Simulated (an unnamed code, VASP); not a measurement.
# Cross-check of Li2O between VASP and the unnamed code

One calculation is typed for both programs; each brings its own data sets and cutoff. How far apart do they land?

Program: the unnamed code. Level of theory: plane waves, with VASP 6.6.1 beside it; single point at PBEsol and single point at LDA. Results are calculated unless marked as measured.

### Step 1. Starting point

Symmetry: Fm-3m, No. 225, cubic system. The conventional cell has a = 4.620 Å, b = 4.620 Å, c = 4.620 Å, α = 90.00°, β = 90.00°, γ = 90.00°. Nearest to O lie 8 Li at 2.00 Å. Li has 4 O at 2.00 Å nearest. Farther neighbours and most contacts between anions are not listed.

As a file:

```cif
data_structure
_symmetry_space_group_name_H-M 'P 1'
_symmetry_Int_Tables_number 1
_cell_length_a 3.2668
_cell_length_b 3.2668
_cell_length_c 3.2668
_cell_angle_alpha 60.000
_cell_angle_beta 60.000
_cell_angle_gamma 60.000
_cell_volume 24.65
loop_
_atom_site_label
_atom_site_type_symbol
_atom_site_fract_x
_atom_site_fract_y
_atom_site_fract_z
_atom_site_occupancy
O1 O 0.00000 0.00000 0.00000 1
Li2 Li 0.75000 0.75000 0.75000 1
Li3 Li 0.25000 0.25000 0.25000 1
```

### Step 2. The unnamed code: single point, PBEsol

The unnamed code runs on its default PAW (the set named soft_2) files.

With cell and atoms fixed, the geometry can't cause a difference; cores, projectors, grids and the points listed under the comparison can.

Contents of input.yaml:

```yaml
crystal:
  lattice:
    - [0.0, 2.31, 2.31]
    - [2.31, 0.0, 2.31]
    - [2.31, 2.31, 0.0]
  atoms:
    - { symbol: O, position: [0.0, 0.0, 0.0] }
    - { symbol: Li, position: [0.75, 0.75, 0.75] }
    - { symbol: Li, position: [0.25, 0.25, 0.25] }
hamiltonian:
  xc: pbesol
  pseudopotentials: { kind: paw }
kpoints:
  mp_grid: { grid: [8, 8, 8] }
scf:
  occupations: { method: gaussian, width: 0.05 }
  n_extra_bands: 4
output:
  forces: true
  stress: true
  eigenvalues: true
```

The run is started by

```console
dft run input.yaml --threads 2 --pin off --max-ram 4608MiB --backend cpu --events-out ev --progress --plain --runs-dir out
```

Numbers of over 12 decimals in the logs are rounded to 6 here.

The log of the run:

```text
scf.n_extra_bands = 4 over 6 filled bands (N_el = 12.0): the run solves 10 bands
Engine: dft, aarch64-unknown-linux-gnu
Pseudopotentials: kind: paw
Pseudopotential: O, paw, valence charge 6, recommended cutoff 420 eV (normal), O.paw
Pseudopotential: Li, paw, valence charge 3, recommended cutoff 420 eV (normal), Li.paw
Functional definition: PBEsol
  exchange = pbesol_x
  correlation = pbesol_c
Crystal: 3 atoms, lattice volume = 24.653 Å³
Basis set: ecut = 420 eV, 531 PW (Γ), exchange–correlation on 48×48×48 points (8 copies of the dense FFT grid, shifted against one another)
Bands: 10, of which v1, the nominal top of the filled ones, is band 6 counted from 1 (5 counted from 0)
Symmetry: 48 space group operations
Space group: Fm-3m (ITA 225), of the structure as read, at distance tolerance 2.9e-5 Å
k-points: 29 of 512
Non-local potential: O, projectors of the file, l = 0: 2, l = 1: 2, l = 2: 1
Non-local potential: Li, projectors of the file, l = 0: 3, l = 1: 2, l = 2: 1
PAW form: soft (Blöchl's): semilocal exchange-correlation on the pseudo side does not see the compensation charge
PAW frozen core: O, regenerated for the run's functional, and the local potential with it (the file was generated under x = pbe(κ = 0.804, μ = 0.219515), c = pbe(β = 0.066725))
PAW one-centre angular grid: O, 110 points (default); XC on 64 Gauss nodes
PAW one-centre angular grid: Li, 110 points (default); XC on 64 Gauss nodes
Initial density: superposition of atomic densities (neutral atoms: chi_scale 0, normalization atom), corrected by the library's trained network
Initial wavefunctions: pseudopotential atomic-orbital guess
Functional: x = pbesol(κ = 0.804, μ = 0.123457), c = pbesol(β = 0.046)
SCF iter   1: F=—  HF=-969.887641 eV  |F-HF|=—  |Δ(HF+E_count)|=         —  Δρ=1.29e-2  dr2=3.54e-2  ethr=1.77e-3  ⟨swp⟩=5.0  Hψ=1620  notcnv=0
preconditioner: auto → none  [insulator: Δε(μ)=4.648 eV  Ē_g=15.675 eV  σ=0.050 eV  W_gap=1.00  n_scr=8 (ndim 8)  ℏωp=21.2 eV  f_vac=0.000  D(μ)=0.00/eV (n_scr^D=0)  ε∞_Penn≈2.8]
SCF iter   2: F=—  HF=-969.877750 eV  |F-HF|=—  |Δ(HF+E_count)|=   9.89e-3  Δρ=4.16e-3  dr2=4.36e-3  ethr=2.95e-4  ⟨swp⟩=2.0  Hψ=615  notcnv=0
SCF iter   3: F=—  HF=-969.876599 eV  |F-HF|=—  |Δ(HF+E_count)|=   1.15e-3  Δρ=6.02e-4  dr2=3.11e-5  ethr=3.63e-5  ⟨swp⟩=2.4  Hψ=420  notcnv=0
SCF iter   4: F=—  HF=-969.876591 eV  |F-HF|=—  |Δ(HF+E_count)|=   7.87e-6  Δρ=1.82e-4  dr2=6.36e-6  ethr=2.59e-7  ⟨swp⟩=2.3  Hψ=400  notcnv=0
iter 5 did not close the SCF: its close was put off for the readings that it lacked (scf_convergence_deferred on its scf_iter line)
SCF iter   5: F=-969.876589 eV  HF=-969.876589 eV  |F-HF|=1.58e-9  |Δ(HF+E_count)|=   1.64e-6  Δρ=4.15e-6  dr2=2.87e-9  ethr=5.30e-8  ⟨swp⟩=2.1  Hψ=381  notcnv=0
SCF iter   6: F=-969.876589 eV  HF=-969.876589 eV  |F-HF|=1.36e-11  |Δ(HF+E_count)|=  9.22e-10  Δρ=1.16e-6  dr2=2.15e-10  ethr=2.39e-11  ⟨swp⟩=1.4  Hψ=852  notcnv=0
SCF 1 converged in 6 iterations: F = -969.876589 eV  dr2 = 2.15e-10
  greatest PAW one-centre occupation: 1.000 electrons in one spin orbital (limit 2), on the Li atom at site 2 (counted from 0), in its partial waves of l = 0
SCF converged after 6 iterations
Free energy (F): -969.876589 eV
Harris-Foulkes:  -969.876589 eV  (|F-HF|=1.36e-11)
Internal energy: -969.876589 eV  (E = F + TS)
E sigma→0 (E₀):  -969.876589 eV
Fermi energy:    5.224683 eV
--- Per-component energies (eV) ---
  E_band       = -172.338373
  E_kinetic    = 221.714600
  E_local      = -566.221517  (includes V_loc(G=0)·N_el)
  E_nonlocal   = -17.662671
  E_hartree    = 186.265170
  E_xc         = -96.057678
  E_vxc        = -123.679706  (∫ρ·V_xc dr)
  E_paw        = -191.569325  (= ΣΔE_a)
  E_vpaw       = -59.022235  (= ΣTr[D̂ρ^β])
  E_aug_tail   = 0.002610  (compensation charges beyond the density's cutoff)
  E_ewald      = -506.383066
  E_core_change = 0.035288  (= ΣΔE_core)
  E_smearing   = -0.000000  (= −TS)
  E_closure    = -0.000000  (closes the sum)
  Σ components = -969.876589   (vs F -969.876589, Δ=0.00e0)
--- Forces (eV/Å), atoms counted from 1 ---
  atom   1  O     -0.00000000    -0.00000000    -0.00000000
  atom   2  Li    -0.00000000     0.00000000    -0.00000000
  atom   3  Li    -0.00000000    -0.00000000     0.00000000
  max |Σ_I F_I| component: 8.33e-17 eV/Å
--- Stress (GPa, compression-positive) ---
       -2.062072      -0.000000       0.000000
       -0.000000      -2.062072      -0.000000
        0.000000       0.000000      -2.062072
  P = ⅓ Tr σ = -2.0621 GPa (-20.621 kbar)
--- Band table (eV; the first three rows and the last of 29) ---
  k-point 0: bands = ["-39.4687", "-39.1204", "-12.5371", "2.8083", "2.8083", "2.8083", "7.9615", "14.6328", "14.6328", "14.6328"]
  k-point 1: bands = ["-39.4532", "-39.1316", "-12.5076", "2.2889", "2.7362", "2.7362", "8.3825", "14.6517", "14.8478", "14.8478"]
  k-point 2: bands = ["-39.4104", "-39.1646", "-12.4324", "1.2335", "2.5703", "2.5703", "9.3836", "14.4263", "15.1033", "15.1033"]
  k-point 28: bands = ["-39.2751", "-39.2751", "-12.2588", "0.9518", "1.3061", "1.3061", "9.8516", "13.1248", "16.8082", "16.8082"]
```

Wall time 0.49 s (2 threads of Arm Neoverse V1, shared host); peak memory 0.26 GiB; 0.8 s of CPU time.

The column dr2 measures how far the density is from self-consistency, as an energy; F and HF (Harris–Foulkes) agree once it is small.

The run ends at a pressure of -2.06 GPa.

### Step 3. VASP: single point, PBEsol

The same cell, functional, mesh and smearing now go to VASP, with its own data sets and cutoff.

Lines of VASP's logs that name or quote its potential files are left out.

Contents of INCAR:

```
SYSTEM = Li2O
PREC = Accurate
ENCUT = 650
EDIFF = 1E-05
NELM = 100
ISMEAR = 0
SIGMA = 0.05
LREAL = .FALSE.
ALGO = Normal
GGA = PS
NBANDS = 12
LORBIT = 11
LWAVE = .FALSE.
LCHARG = .FALSE.
KPAR = 4
```

Contents of POSCAR:

```
Li2O
1.0
    0.0000000000      2.3100000000      2.3100000000
    2.3100000000      0.0000000000      2.3100000000
    2.3100000000      2.3100000000      0.0000000000
O Li
1 2
Direct
    0.0000000000      0.0000000000      0.0000000000
    0.7500000000      0.7500000000      0.7500000000
    0.2500000000      0.2500000000      0.2500000000
```

Contents of KPOINTS:

```
Automatic mesh
0
Gamma
8 8 8
0 0 0
```

Potentials, in the order of the species: O and Li_sv (PBE family, release 64).

The run is started by

```console
mpirun -np 4 vasp_std
```

The log of the run:

```text
[banner, memory and clock lines left out]
running    4 mpi-ranks, on    1 nodes
 distrk:  each k-point on    1 cores,    4 groups
 distr:  one band on    1 cores,    1 groups

 POSCAR found type information on POSCAR O Li
 POSCAR found :  2 types and       3 ions
|                                                                             |
|               ----> ADVICE to this user running VASP <----                  |
|                                                                             |
|     You enforced a specific xc type in the INCAR file but a different       |
|     [... a line on the potential file left out ...]
|     I HOPE YOU KNOW WHAT YOU ARE DOING!                                     |
|                                                                             |

 LDA part: xc-table for (Slater+PW92), standard interpolation
 POSCAR, INCAR and KPOINTS ok, starting setup
 FFT: planning ... GRIDC
 FFT: planning ... GRID_SOFT
 FFT: planning ... GRID
 WAVECAR not read
 entering main loop
       N       E                     dE             d eps       ncg     rms          rms(c)
DAV:   1     0.490743903598E+02    0.49074E+02   -0.66561E+03   696   0.126E+03
DAV:   2    -0.104803542814E+02   -0.59555E+02   -0.56335E+02   828   0.248E+02
DAV:   3    -0.162561754825E+02   -0.57758E+01   -0.57255E+01  1272   0.585E+01
DAV:   4    -0.163639939837E+02   -0.10782E+00   -0.10779E+00   832   0.834E+00
DAV:   5    -0.163646366628E+02   -0.64268E-03   -0.64266E-03   940   0.613E-01    0.699E+00
DAV:   6    -0.148108332491E+02    0.15538E+01   -0.78090E+00   716   0.155E+01    0.283E+00
DAV:   7    -0.147649961357E+02    0.45837E-01   -0.19779E-01   804   0.330E+00    0.146E+00
DAV:   8    -0.147524960457E+02    0.12500E-01   -0.64771E-02   716   0.264E+00    0.371E-01
DAV:   9    -0.147511508000E+02    0.13452E-02   -0.59242E-03   892   0.676E-01    0.110E-01
DAV:  10    -0.147514381982E+02   -0.28740E-03   -0.58981E-04   748   0.211E-01    0.516E-02
DAV:  11    -0.147514129022E+02    0.25296E-04   -0.47726E-05   812   0.817E-02    0.113E-02
DAV:  12    -0.147514129712E+02   -0.68950E-07   -0.43260E-06   508   0.250E-02
   1 F= -.14751413E+02 E0= -.14751413E+02  d E =-.550230E-22
```

OUTCAR, selected parts (step 3):

```text
ion  position               nearest neighbor table
   1  0.000  0.000  0.000-   2 2.00   2 2.00   2 2.00   2 2.00   3 2.00   3 2.00   3 2.00   3 2.00

  LATTYP: Found a face centered cubic cell.
 ALAT       =     4.6200000000

 Subroutine GETGRP returns: Found 48 space group operations
 (whereof 48 operations were pure point group operations)

The static configuration has the point symmetry O_h .

 Found     29 irreducible k-points:

   k-points           NKPTS =     29   k-points in BZ     NKDIM =     29   number of bands    NBANDS=     12

   dimension x,y,z NGX =    28 NGY =   28 NGZ =   28
   dimension x,y,z NGXF=    56 NGYF=   56 NGZF=   56

   ENCUT  =  650.0 eV  47.77 Ry    6.91 a.u.   6.79  6.79  6.79*2*pi/ulx,y,z

   NELECT =      12.0000    total number of electrons

 k-points in reciprocal lattice and weights: Automatic mesh
   0.00000000  0.00000000  0.00000000       0.002
   0.12500000  0.00000000  0.00000000       0.016
   0.25000000  0.00000000  0.00000000       0.016
   0.37500000  0.00000000  0.00000000       0.016
   0.50000000  0.00000000  0.00000000       0.008
   0.12500000  0.12500000  0.00000000       0.012
   0.25000000  0.12500000  0.00000000       0.047
   0.37500000  0.12500000  0.00000000       0.047
   0.50000000  0.12500000  0.00000000       0.047
[...]
-0.37500000  0.50000000  0.12500000       0.023
  -0.25000000  0.50000000  0.25000000       0.012

 average (electrostatic) potential at core
       1 -71.0098       2 -60.1615       3 -60.1615

 E-fermi :   1.5492

 k-point     1 :       0.0000    0.0000    0.0000
  band No.  band energies     occupation
    ...
      2     -40.7017      2.00000
      3     -14.1301      2.00000
      4       1.2231      2.00000
      5       1.2231      2.00000
      6       1.2231      2.00000
      7       6.3844      0.00000
      8      13.0238      0.00000
      9      13.0238      0.00000
     10      13.0238      0.00000
     11      20.0491      0.00000
    ...

 k-point     2 :       0.1250    0.0000    0.0000
  band No.  band energies     occupation
    ...
      2     -40.7128      2.00000
      3     -14.1000      2.00000
      4       0.7027      2.00000
      5       1.1504      2.00000
      6       1.1504      2.00000
      7       6.8044      0.00000
      8      13.0463      0.00000
      9      13.2388      0.00000
     10      13.2389      0.00000
     11      18.7182      0.00000
    ...

 k-point     3 :       0.2500    0.0000    0.0000
  band No.  band energies     occupation
    ...
      2     -40.7460      2.00000
      3     -14.0232      2.00000
      4      -0.3539      2.00000
      5       0.9848      2.00000
      6       0.9848      2.00000
      7       7.8032      0.00000
      8      12.8297      0.00000
      9      13.4947      0.00000
     10      13.4947      0.00000
     11      17.8719      0.00000
    ...

  Total       -0.3462852     -0.3462852     -0.3462852      0.0000000     -0.0000000      0.0000000
  in kB      -22.5049765    -22.5049765    -22.5049765      0.0000000     -0.0000000      0.0000000
  external PRESSURE =     -22.5049765 kB  Pullay stress =       0.0000000 kB

  energy-cutoff  :      650.00
  volume of cell :       24.65
      direct lattice vectors                 reciprocal lattice vectors
     0.000000000  2.310000000  2.310000000    -0.216450216  0.216450216  0.216450216
     2.310000000  0.000000000  2.310000000     0.216450216 -0.216450216  0.216450216
     2.310000000  2.310000000  0.000000000     0.216450216  0.216450216 -0.216450216

 POSITION                                       TOTAL-FORCE (eV/Angst)
 -----------------------------------------------------------------------------------
      0.00000      0.00000      0.00000        -0.000000     -0.000000     -0.000000
      3.46500      3.46500      3.46500         0.000000      0.000000      0.000000
      1.15500      1.15500      1.15500        -0.000000     -0.000000     -0.000000
 -----------------------------------------------------------------------------------
    total drift:                                0.000000      0.000000      0.000000

  FREE ENERGIE OF THE ION-ELECTRON SYSTEM (eV)
  ---------------------------------------------------
  free  energy   TOTEN  =       -14.7514129712 eV

  energy  without entropy=      -14.7514129712  energy(sigma->0) =      -14.75141297

 total charge
# of ion       s       p       d       tot
------------------------------------------
    1        1.526   3.484   0.000   5.010
    2        2.036   0.094   0.000   2.130
    3        2.036   0.094   0.000   2.130
--------------------------------------------------
tot          5.598   3.672   0.000   9.270

[... 3 further parts left out ...]
```

The run ends at a pressure of -2.25 GPa.

### Step 4. Comparison

Known differences besides the PAW data sets themselves: the cutoff is 420 eV in the unnamed code and 650 eV in VASP; the unnamed code makes its cores anew for this functional, VASP keeps those of its PBE data sets; VASP leaves aspherical gradient terms in its spheres out (LASPH is not set), the unnamed code keeps them. Total energies have different zeros and are not compared.

The two programs side by side:

```tsv
quantity	unnamed code	VASP	difference
pressure (GPa)	-2.06	-2.25	+0.19
gap on the k mesh (eV)	4.833	4.820	+0.013
```

The unnamed code's pressure holds a Pulay correction of 0.53 GPa; VASP's holds none.

### Step 5. Further runs

An all-electron run, which needs no data sets, serves as referee.

```tsv
run	difference in gap on the k mesh (eV)
as above	0.013
The unnamed code's all-electron LAPW method	0.011
```

The further unnamed-code run took 2.3 s on 2 threads of Arm Neoverse V1, shared host.

### Step 6. VASP: single point, LDA

With cell and atoms fixed, the geometry can't cause a difference; cores, projectors, grids and the points listed under the comparison can. The cell compared in this pair holds 22.21 Å³, against 24.65 Å³ for the pair before.

The input asks for a relaxation, which ended at its first step since no free force or stress exceeded the threshold; so it serves as a single point.

Contents of INCAR:

```
SYSTEM = Li2O
PREC = Accurate
ENCUT = 700
EDIFF = 1E-06
NELM = 100
ISMEAR = 0
SIGMA = 0.03
LREAL = .FALSE.
ALGO = Normal
GGA = CA
NBANDS = 12
LORBIT = 11
LWAVE = .FALSE.
LCHARG = .FALSE.
KPAR = 4
IBRION = 2
NSW = 30
ISIF = 4
EDIFFG = -0.01
```

Contents of POSCAR:

```
Li2O
1.0
    0.0000000000      2.2311462205      2.2311462205
    2.2311462205      0.0000000000      2.2311462205
    2.2311462205      2.2311462205      0.0000000000
O Li
1 2
Direct
    0.0000000000      0.0000000000      0.0000000000
    0.7500000000      0.7500000000      0.7500000000
    0.2500000000      0.2500000000      0.2500000000
```

KPOINTS is that of step 3.

The projector-augmented-wave data sets are O and Li_sv (LDA family, release 64).

The run is started by

```console
mpirun -np 4 vasp_std
```

The log of the run:

```text
[banner, memory and clock lines left out]
running    4 mpi-ranks, on    1 nodes
[...]
LDA part: xc-table for (Slater(with rela. corr.)+CA(PZ))
 , standard interpolation
 POSCAR, INCAR and KPOINTS ok, starting setup
[...]
entering main loop
       N       E                     dE             d eps       ncg     rms          rms(c)
DAV:   1     0.457936331702E+02    0.45794E+02   -0.70903E+03   696   0.131E+03
DAV:   2    -0.119125176511E+02   -0.57706E+02   -0.56095E+02   816   0.256E+02
DAV:   3    -0.174769593611E+02   -0.55644E+01   -0.55185E+01  1308   0.581E+01
DAV:   4    -0.175110203223E+02   -0.34061E-01   -0.34055E-01   804   0.642E+00
[...]
DAV:  10    -0.157548163426E+02   -0.95638E-04   -0.27543E-04   812   0.152E-01    0.353E-02
DAV:  11    -0.157548006840E+02    0.15659E-04   -0.24185E-05   800   0.590E-02    0.781E-03
DAV:  12    -0.157548004394E+02    0.24462E-06   -0.27622E-06   800   0.190E-02
   1 F= -.15754800E+02 E0= -.15754800E+02  d E =-.157548E+02
[...]
reached required accuracy - stopping structural energy minimisation
```

From OUTCAR (step 6):

```text
  Total        0.2137649      0.2137649      0.2137649     -0.0000000     -0.0000000      0.0000000
  in kB       15.4181741     15.4181741     15.4181741     -0.0000000     -0.0000000      0.0000000
  external PRESSURE =      15.4181741 kB  Pullay stress =       0.0000000 kB

 POSITION                                       TOTAL-FORCE (eV/Angst)
 -----------------------------------------------------------------------------------
      0.00000      0.00000      0.00000        -0.000000     -0.000000     -0.000000
      3.34672      3.34672      3.34672         0.000000     -0.000000     -0.000000
      1.11557      1.11557      1.11557         0.000000      0.000000      0.000000
 -----------------------------------------------------------------------------------
    total drift:                                0.000000      0.000000      0.000000

  FREE ENERGIE OF THE ION-ELECTRON SYSTEM (eV)
  ---------------------------------------------------
  free  energy   TOTEN  =       -15.7548004394 eV

  energy  without entropy=      -15.7548004394  energy(sigma->0) =      -15.75480044

 reached required accuracy - stopping structural energy minimisation

[... 1 part as in an earlier step ...]

[... 2 further parts left out ...]
[key lines of the parts left out:]
E-fermi :   1.8846
```

### Step 7. The unnamed code: single point, LDA

The same cell, functional (in two slightly different forms), mesh and smearing now go to the unnamed code, which takes its cutoff from its data sets.

The cell is a member of a volume series, scaled by 0.985 from a relaxed one, so a pressure remains.

Contents of input.yaml:

```yaml
crystal:
  lattice:
    - [0.0, 2.23114622, 2.23114622]
    - [2.23114622, 0.0, 2.23114622]
    - [2.23114622, 2.23114622, 0.0]
  atoms:
    - { symbol: O, position: [0.0, 0.0, 0.0] }
    - { symbol: Li, position: [0.75, 0.75, 0.75] }
    - { symbol: Li, position: [0.25, 0.25, 0.25] }
hamiltonian:
  xc: lda
  pseudopotentials: { kind: paw }
kpoints:
  mp_grid: { grid: [8, 8, 8] }
scf:
  occupations: { method: gaussian, width: 0.03 }
  n_extra_bands: 4
output:
  forces: true
  stress: true
  eigenvalues: true
  write_density: true
  write_potential: true
  elf: true
  volumetric_format: npy
```

The run is started by

```console
dft run input.yaml --threads 2 --pin off --max-ram 4608MiB --backend cpu --events-out ev --progress --plain --runs-dir out
```

The log of the run:

```text
[...]
Crystal: 3 atoms, lattice volume = 22.213 Å³
Basis set: ecut = 420 eV, 411 PW (Γ)
Bands: 10, of which v1, the nominal top of the filled ones, is band 6 counted from 1 (5 counted from 0)
Symmetry: 48 space group operations
[...]
k-points: 29 of 512
[...]
SCF iter   1: F=—  HF=-961.942980 eV  |F-HF|=—  |Δ(HF+E_count)|=         —  Δρ=1.70e-2  dr2=5.48e-2  ethr=1.77e-3  ⟨swp⟩=4.7  Hψ=1641  notcnv=0
[...]
SCF iter   6: F=-961.917937 eV  HF=-961.917937 eV  |F-HF|=7.16e-11  |Δ(HF+E_count)|=  2.95e-10  Δρ=9.34e-7  dr2=1.13e-10  ethr=8.11e-11  ⟨swp⟩=3.8  Hψ=1233  notcnv=0
SCF 1 converged in 6 iterations: F = -961.917937 eV  dr2 = 1.13e-10
[...]
SCF converged after 6 iterations
Free energy (F): -961.917937 eV
[...]
Internal energy: -961.917937 eV  (E = F + TS)
E sigma→0 (E₀):  -961.917937 eV
Fermi energy:    5.803273 eV
[...]
--- Stress (GPa, compression-positive) ---
        2.055902       0.000000       0.000000
       -0.000000       2.055902       0.000000
        0.000000       0.000000       2.055902
  P = ⅓ Tr σ = 2.0559 GPa (20.559 kbar)
--- Band table (eV; the first three rows and the last of 29) ---
[...]
```

Elapsed: 0.54 s, on 2 threads; peak memory 0.25 GiB.

The run ends at a pressure of 2.06 GPa.

(Part 1 of 2 ends here.)

[Lines on the potential files, build, host, timing and source positions are cut from VASP's logs without a mark.]

[Logs are printed without paths, hosts, clocks, repeated set-up lines and the standing remarks that a program may print on its own settings, such as how far it seeks lower states.]

[Hosts, paths, dates, database ids (printed as entryN), source tags and the programs' standing remarks are cut or masked in the printed files.]
